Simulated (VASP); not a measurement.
# LuPd (Pm-3m) in VASP: single point with PBEsol

Aim: the single point of LuPd with PBEsol.

Program: VASP 6.6.1. These are calculated values, not measurements. Logs are shortened: lines on timing, memory, paths and dates and some standing lists are left out, and cuts for length are marked.

## (1) The cell of the first run

The structure is cubic, space group Pm-3m (No. 221). The conventional cell has a = 3.410 Å, b = 3.410 Å, c = 3.410 Å, α = 90.00°, β = 90.00°, γ = 90.00°. Within 3.9 Å of Lu (site symmetry m-3m) lie 8 Pd at 2.95 Å and 6 Lu at 3.41 Å. Within 3.9 Å of Pd (site symmetry m-3m) lie 8 Lu at 2.95 Å and 6 Pd at 3.41 Å.

## (2) Single point, PBEsol

File INCAR:

```
PREC     = Accurate       # precision mode
ENCUT    = 520            # plane-wave cutoff, eV
EDIFF    = 1E-6           # SCF threshold, eV
ISMEAR   = -1             # smearing method
SIGMA    = 0.05           # smearing width, eV
LREAL    = False          # projectors in reciprocal space
LASPH    = True           # aspherical terms in the spheres
NELM     = 80             # most SCF steps
ALGO     = Normal         # electronic algorithm
ISIF     = 2              # what is computed and relaxed
LWAVE    = False          # write WAVECAR
LCHARG   = True           # write CHGCAR
GGA      = PS             # functional
LELF     = True           # ELF
LVHAR    = True         
NBANDS   = 24             # bands
```

File KPOINTS:

```
Automatic mesh
0
Gamma
  9 9 9
```

File POSCAR:

```
LuPd
1.0
    3.4096272200      0.0000000000      0.0000000000
    0.0000000000      3.4096272200      0.0000000000
    0.0000000000      0.0000000000      3.4096272200
Lu Pd
1 1
Direct
    0.0000000000      0.0000000000      0.0000000000
    0.5000000000      0.5000000000      0.5000000000
```

Potentials or basis: VASP PAW PBE potentials, release 64 (Lu, Pd).

On the command line:

```
cat potpaw_PBE.64/Lu/POTCAR potpaw_PBE.64/Pd/POTCAR > POTCAR
mpirun -np 1 vasp_std > vasp.out
```

OUTCAR:

```text
PREC = Accurate
   ENCUT = 520
   EDIFF = 1E-6
   ISMEAR = -1
   LREAL = False
   LASPH = True
   NELM = 80
   ISIF = 2
   GGA = PS

 ion  position               nearest neighbor table
   1  0.000  0.000  0.000-   2 2.95   2 2.95   2 2.95   2 2.95   2 2.95   2 2.95   2 2.95   2 2.95

   2  0.500  0.500  0.500-   1 2.95   1 2.95   1 2.95   1 2.95   1 2.95   1 2.95   1 2.95   1 2.95

  LATTYP: Found a simple cubic cell.
 ALAT       =     3.4096272200

  Lattice vectors:

 A1 = (   3.4096272200,   0.0000000000,   0.0000000000)
 A2 = (   0.0000000000,   3.4096272200,   0.0000000000)
 A3 = (   0.0000000000,   0.0000000000,   3.4096272200)

Analysis of symmetry for initial positions (statically):
=====================================================================
 Subroutine PRICEL returns:
 Original cell was already a primitive cell.

 Routine SETGRP: Setting up the symmetry group for a
 simple cubic supercell.

 Subroutine GETGRP returns: Found 48 space group operations
 (whereof 48 operations were pure point group operations)
 out of a pool of 48 trial point group operations.

The static configuration has the point symmetry O_h .

Analysis of symmetry for dynamics (positions and initial velocities):
=====================================================================
 Subroutine PRICEL returns:
 Original cell was already a primitive cell.

 Routine SETGRP: Setting up the symmetry group for a
 simple cubic supercell.

 Subroutine GETGRP returns: Found 48 space group operations
 (whereof 48 operations were pure point group operations)
 out of a pool of 48 trial point group operations.

The dynamic configuration has the point symmetry O_h .

 Subroutine INISYM returns: Found 48 space group operations
 (whereof 48 operations are pure point group operations),
 and found     1 'primitive' translations

----------------------------------------------------------------------------------------

                                     Primitive cell

  volume of cell :      39.6388

  direct lattice vectors                    reciprocal lattice vectors
     3.409627220  0.000000000  0.000000000     0.293287194  0.000000000  0.000000000
     0.000000000  3.409627220  0.000000000     0.000000000  0.293287194  0.000000000
     0.000000000  0.000000000  3.409627220     0.000000000  0.000000000  0.293287194

  length of vectors
     3.409627220  3.409627220  3.409627220     0.293287194  0.293287194  0.293287194

  position of ions in fractional coordinates (direct lattice)
     0.000000000  0.000000000  0.000000000
     0.500000000  0.500000000  0.500000000

  ion indices of the primitive-cell ions
   primitive index   ion index
                 1           1
                 2           2

----------------------------------------------------------------------------------------

 KPOINTS: Automatic mesh

Automatic generation of k-mesh.
 Grid dimensions read from file:
 generate k-points for:    9    9    9

 Generating k-lattice:

  Cartesian coordinates                     Fractional coordinates (reciprocal lattice)
     0.032587466  0.000000000  0.000000000     0.111111111  0.000000000  0.000000000
     0.000000000  0.032587466  0.000000000     0.000000000  0.111111111  0.000000000
     0.000000000  0.000000000  0.032587466     0.000000000  0.000000000  0.111111111

  Length of vectors
     0.032587466  0.032587466  0.032587466

  Shift w.r.t. Gamma in fractional coordinates (k-lattice)
     0.000000000  0.000000000  0.000000000

 Subroutine IBZKPT returns following result:
 ===========================================

 Found     35 irreducible k-points:

 Following reciprocal coordinates:
            Coordinates               Weight
  0.000000  0.000000  0.000000      1.000000
  0.111111  0.000000  0.000000      6.000000
  0.222222  0.000000  0.000000      6.000000
  0.333333  0.000000  0.000000      6.000000
  0.444444  0.000000  0.000000      6.000000
  0.111111  0.111111  0.000000     12.000000
[... 16 lines left out ...]
  0.333333  0.333333  0.111111     24.000000
  0.444444  0.333333  0.111111     48.000000
 [... further k-points ...]
   k-points           NKPTS =     35   k-points in BZ     NKDIM =     35   number of bands    NBANDS=     24
   number of dos      NEDOS =    301   number of ions     NIONS =      2
   total plane-waves  NPLWV =  21952
   dimension x,y,z NGX =    28 NGY =   28 NGZ =   28
   dimension x,y,z NGXF=    56 NGYF=   56 NGZF=   56
   ions per type =               1   1
   NGX,Y,Z   is equivalent  to a cutoff of  13.65, 13.65, 13.65 a.u.
   NGXF,Y,Z  is equivalent  to a cutoff of  27.30, 27.30, 27.30 a.u.
 SYSTEM =  unknown system
   PREC   = accura    normal or accurate (medium, high low for compatibility)
   ISTART =      0    job   : 0-new  1-cont  2-samecut
   ICHARG =      2    charge: 1-file 2-atom 10-const
   ISPIN  =      1    spin polarized calculation?
   LNONCOLLINEAR =      F non collinear calculations
   LSORBIT =      F    spin-orbit coupling
   LASPH  =      T    aspherical Exc in radial PAW
   ENCUT  =  520.0 eV  38.22 Ry    6.18 a.u.   6.34  6.34  6.34*2*pi/ulx,y,z
   NELM   =     80;   NELMIN=  2; NELMDL= -5     # of ELM steps
   EDIFF  = 0.1E-05   stopping-criterion for ELM
   LREAL  =      F    real-space projection
   EDIFFG = 0.1E-04   stopping-criterion for IOM
   NSW    =      0    number of steps for IOM
   IBRION =     -1    ionic relax: 0-MD 1-quasi-New 2-CG
   NFREE  =      0    steps in history (QN), initial steepest desc. (CG)
   ISIF   =      2    stress and relaxation
   ISYM   =      2    0-nonsym 1-usesym 2-fastsym
   POTIM  = 0.5000    time-step for ionic-motion
   TEBEG  =    0.0;   TEEND  =   0.0 temperature during run
   PSTRESS=    0.0 pullay stress
   NELECT =      35.0000    total number of electrons
   NUPDOWN=      -1.0000    fix difference up-down
   EMIN   =  10.00;   EMAX   =-10.00  energy-range for DOS
   EFERMI =   0.00;   METHOD = LEGACY
   ISMEAR =    -1;   SIGMA  =   0.05  broadening in eV -4-tet -1-fermi 0-gaus
   EFERMI_NEDOS =   21; number of points for ismear=-14 and -15
   IALGO  =     38    algorithm
   IMIX   =      4    mixing-type and parameters
     AMIX     =   0.40;   BMIX     =  1.00
     AMIX_MAG =   1.60;   BMIX_MAG =  1.00
  volume/ion in A,a.u.               =      19.82       133.75
  Fermi-wavevector in a.u.,A,eV,Ry     =   1.570570  2.967947 33.561354  2.466690
  Thomas-Fermi vector in A             =   2.672284
   LORBIT       =      0    0 simple, 1 ext, 2 COOP (PROOUT), +10 PAW based schemes
   GGA     = PS    functional components
   LHFCALC =     F    Hartree Fock is set to
   AEXX    =    0.0000 exact exchange contribution
   IVDW    =     0    specifies the selected vdW correction
   LEPSILON=     F    determine dielectric tensor
   LRPA    =     F    only Hartree local field effects (RPA)
 non-spin polarized calculation
  energy-cutoff  :      520.00
  volume of cell :       39.64
 maximum number of plane-waves:      1085
 NGX is ok and might be reduce to    28
   NGX = 13   NGY = 13   NGZ = 13

 number of electron      35.0000013 magnetization

 Free energy of the ion-electron system (eV)
  ---------------------------------------------------
  ext. energy  EPLUGINS =         0.00000000
  ---------------------------------------------------
  free energy    TOTEN  =       -12.72989359 eV

  energy without entropy =      -12.72431128  energy(sigma->0) =      -12.72710243

 E-fermi :   5.6747     XC(G=0): -12.2540

 val. band max:        5.5292349781   @ k =   0.4444   0.3333   0.0000
 cond. band min:       5.7358627347   @ k =   0.4444   0.4444   0.2222
 fundamental gap:      0.2066277566
 Fermi energy:         5.6746978581

 k-point     1 :       0.0000    0.0000    0.0000
  band No.  band energies     occupation
      1     -50.5132      2.00000
      2     -21.0613      2.00000
      3     -21.0613      2.00000
      4     -21.0613      2.00000
      5      -1.4365      2.00000
      6       0.7911      2.00000
[... 16 lines left out ...]
     23      12.9699      0.00000
     24      12.9699      0.00000

 k-point     2 :       0.1111    0.0000    0.0000
  band No.  band energies     occupation
      1     -50.5117      2.00000
      2     -21.1009      2.00000
      3     -21.0588      2.00000
      4     -21.0588      2.00000
      5      -1.2075      2.00000
      6       0.7472      2.00000
[... 16 lines left out ...]
     23      12.2862      0.00000
     24      14.1631      0.00000

 k-point     3 :       0.2222    0.0000    0.0000
  band No.  band energies     occupation
      1     -50.5080      2.00000
      2     -21.1997      2.00000
      3     -21.0524      2.00000
      4     -21.0524      2.00000
      5      -0.5556      2.00000
      6       0.6850      2.00000
[... 16 lines left out ...]
     23      11.4070      0.00000
     24      15.9595      0.00000

 k-point     4 :       0.3333    0.0000    0.0000
  band No.  band energies     occupation
      1     -50.5038      2.00000
      2     -21.3096      2.00000
      3     -21.0452      2.00000
      4     -21.0452      2.00000
      5       0.4038      2.00000
      6       0.6440      2.00000
[... 16 lines left out ...]
     23      11.5670      0.00000
     24      17.8547      0.00000

 k-point     5 :       0.4444    0.0000    0.0000
  band No.  band energies     occupation
      1     -50.5010      2.00000
      2     -21.3800      2.00000
      3     -21.0404      2.00000
      4     -21.0404      2.00000
      5       0.6250      2.00000
      6       0.7380      2.00000
[... 16 lines left out ...]
     23      12.3092      0.00000
     24      18.1879      0.00000

 k-point     6 :       0.1111    0.1111    0.0000
  band No.  band energies     occupation
      1     -50.5103      2.00000
      2     -21.1015      2.00000
      3     -21.0944      2.00000
      4     -21.0561      2.00000
      5      -0.9873      2.00000
      6       0.7370      2.00000
[... 16 lines left out ...]
     23      12.9049      0.00000
     24      13.8171      0.00000
[... 379 lines left out ...]
 k-point    21 :       0.3333    0.2222    0.1111
  band No.  band energies     occupation
      1     -50.4975      2.00000
      2     -21.2868      2.00000
      3     -21.1695      2.00000
      4     -21.0695      2.00000
      5       0.6776      2.00000
      6       0.7227      2.00000
[... 16 lines left out ...]
     23      13.0536      0.00000
     24      15.1081      0.00000

 k-point    22 :       0.4444    0.2222    0.1111
  band No.  band energies     occupation
      1     -50.4949      2.00000
      2     -21.3539      2.00000
      3     -21.1622      2.00000
      4     -21.0634      2.00000
      5       0.6960      2.00000
      6       0.7239      2.00000
[... 16 lines left out ...]
     23      12.7178      0.00000
     24      15.8052      0.00000

 k-point    23 :       0.3333    0.3333    0.1111
  band No.  band energies     occupation
      1     -50.4936      2.00000
      2     -21.2771      2.00000
      3     -21.2666      2.00000
      4     -21.0595      2.00000
      5       0.6987      2.00000
      6       0.7522      2.00000
[... 16 lines left out ...]
     23      13.1975      0.00000
     24      14.5856      0.00000

 k-point    24 :       0.4444    0.3333    0.1111
  band No.  band energies     occupation
      1     -50.4910      2.00000
      2     -21.3374      2.00000
      3     -21.2623      2.00000
      4     -21.0529      2.00000
      5       0.7223      2.00000
      6       0.7483      2.00000
[... 16 lines left out ...]
     23      12.8438      0.00000
     24      14.7460      0.00000

 [... further k-points ...]

------------------------ aborting loop because EDIFF is reached ----------------------------------------

  FORCE on cell =-STRESS in cart. coord.  units (eV):
  Direction    XX          YY          ZZ          XY          YZ          ZX
  --------------------------------------------------------------------------------------
  -------------------------------------------------------------------------------------
  Total       -0.4137487     -0.4137487     -0.4137487     -0.0000000     -0.0000000     -0.0000000
  in kB      -16.7234733    -16.7234733    -16.7234733     -0.0000000     -0.0000000     -0.0000000
  external PRESSURE =     -16.7234733 kB  Pullay stress =       0.0000000 kB

 VOLUME and BASIS-vectors are now :
 -----------------------------------------------------------------------------
  energy-cutoff  :      520.00
  volume of cell :       39.64
      direct lattice vectors                 reciprocal lattice vectors
     3.409627220  0.000000000  0.000000000     0.293287194  0.000000000  0.000000000
     0.000000000  3.409627220  0.000000000     0.000000000  0.293287194  0.000000000
     0.000000000  0.000000000  3.409627220     0.000000000  0.000000000  0.293287194

 POSITION                                       TOTAL-FORCE (eV/Angst)
 -----------------------------------------------------------------------------------
      0.00000      0.00000      0.00000         0.000000      0.000000      0.000000
      1.70481      1.70481      1.70481         0.000000      0.000000      0.000000
 -----------------------------------------------------------------------------------
    total drift:                               -0.000000      0.000000      0.000000

  FREE ENERGIE OF THE ION-ELECTRON SYSTEM (eV)
  ---------------------------------------------------
  free  energy   TOTEN  =       -12.7298935939 eV

  energy  without entropy=      -12.7243112755  energy(sigma->0) =      -12.72710243
```

Run time: 59 s. Hardware: 1 thread of Intel Xeon 8259CL, shared host; peak memory 0.19 GiB.

Results:

- Free energy: -12.7299 eV
- Pressure: -1.7 GPa
- Band gap on the k mesh: zero (an odd number of electrons rules out a gap without spin polarisation)

Caveat: the PAW data sets were made with another functional, which shifts forces and pressure a little; spin-orbit coupling is left out, which moves the levels of the heavy elements.

The gap in the log of VASP goes by the Fermi energy; the results here count the filled bands.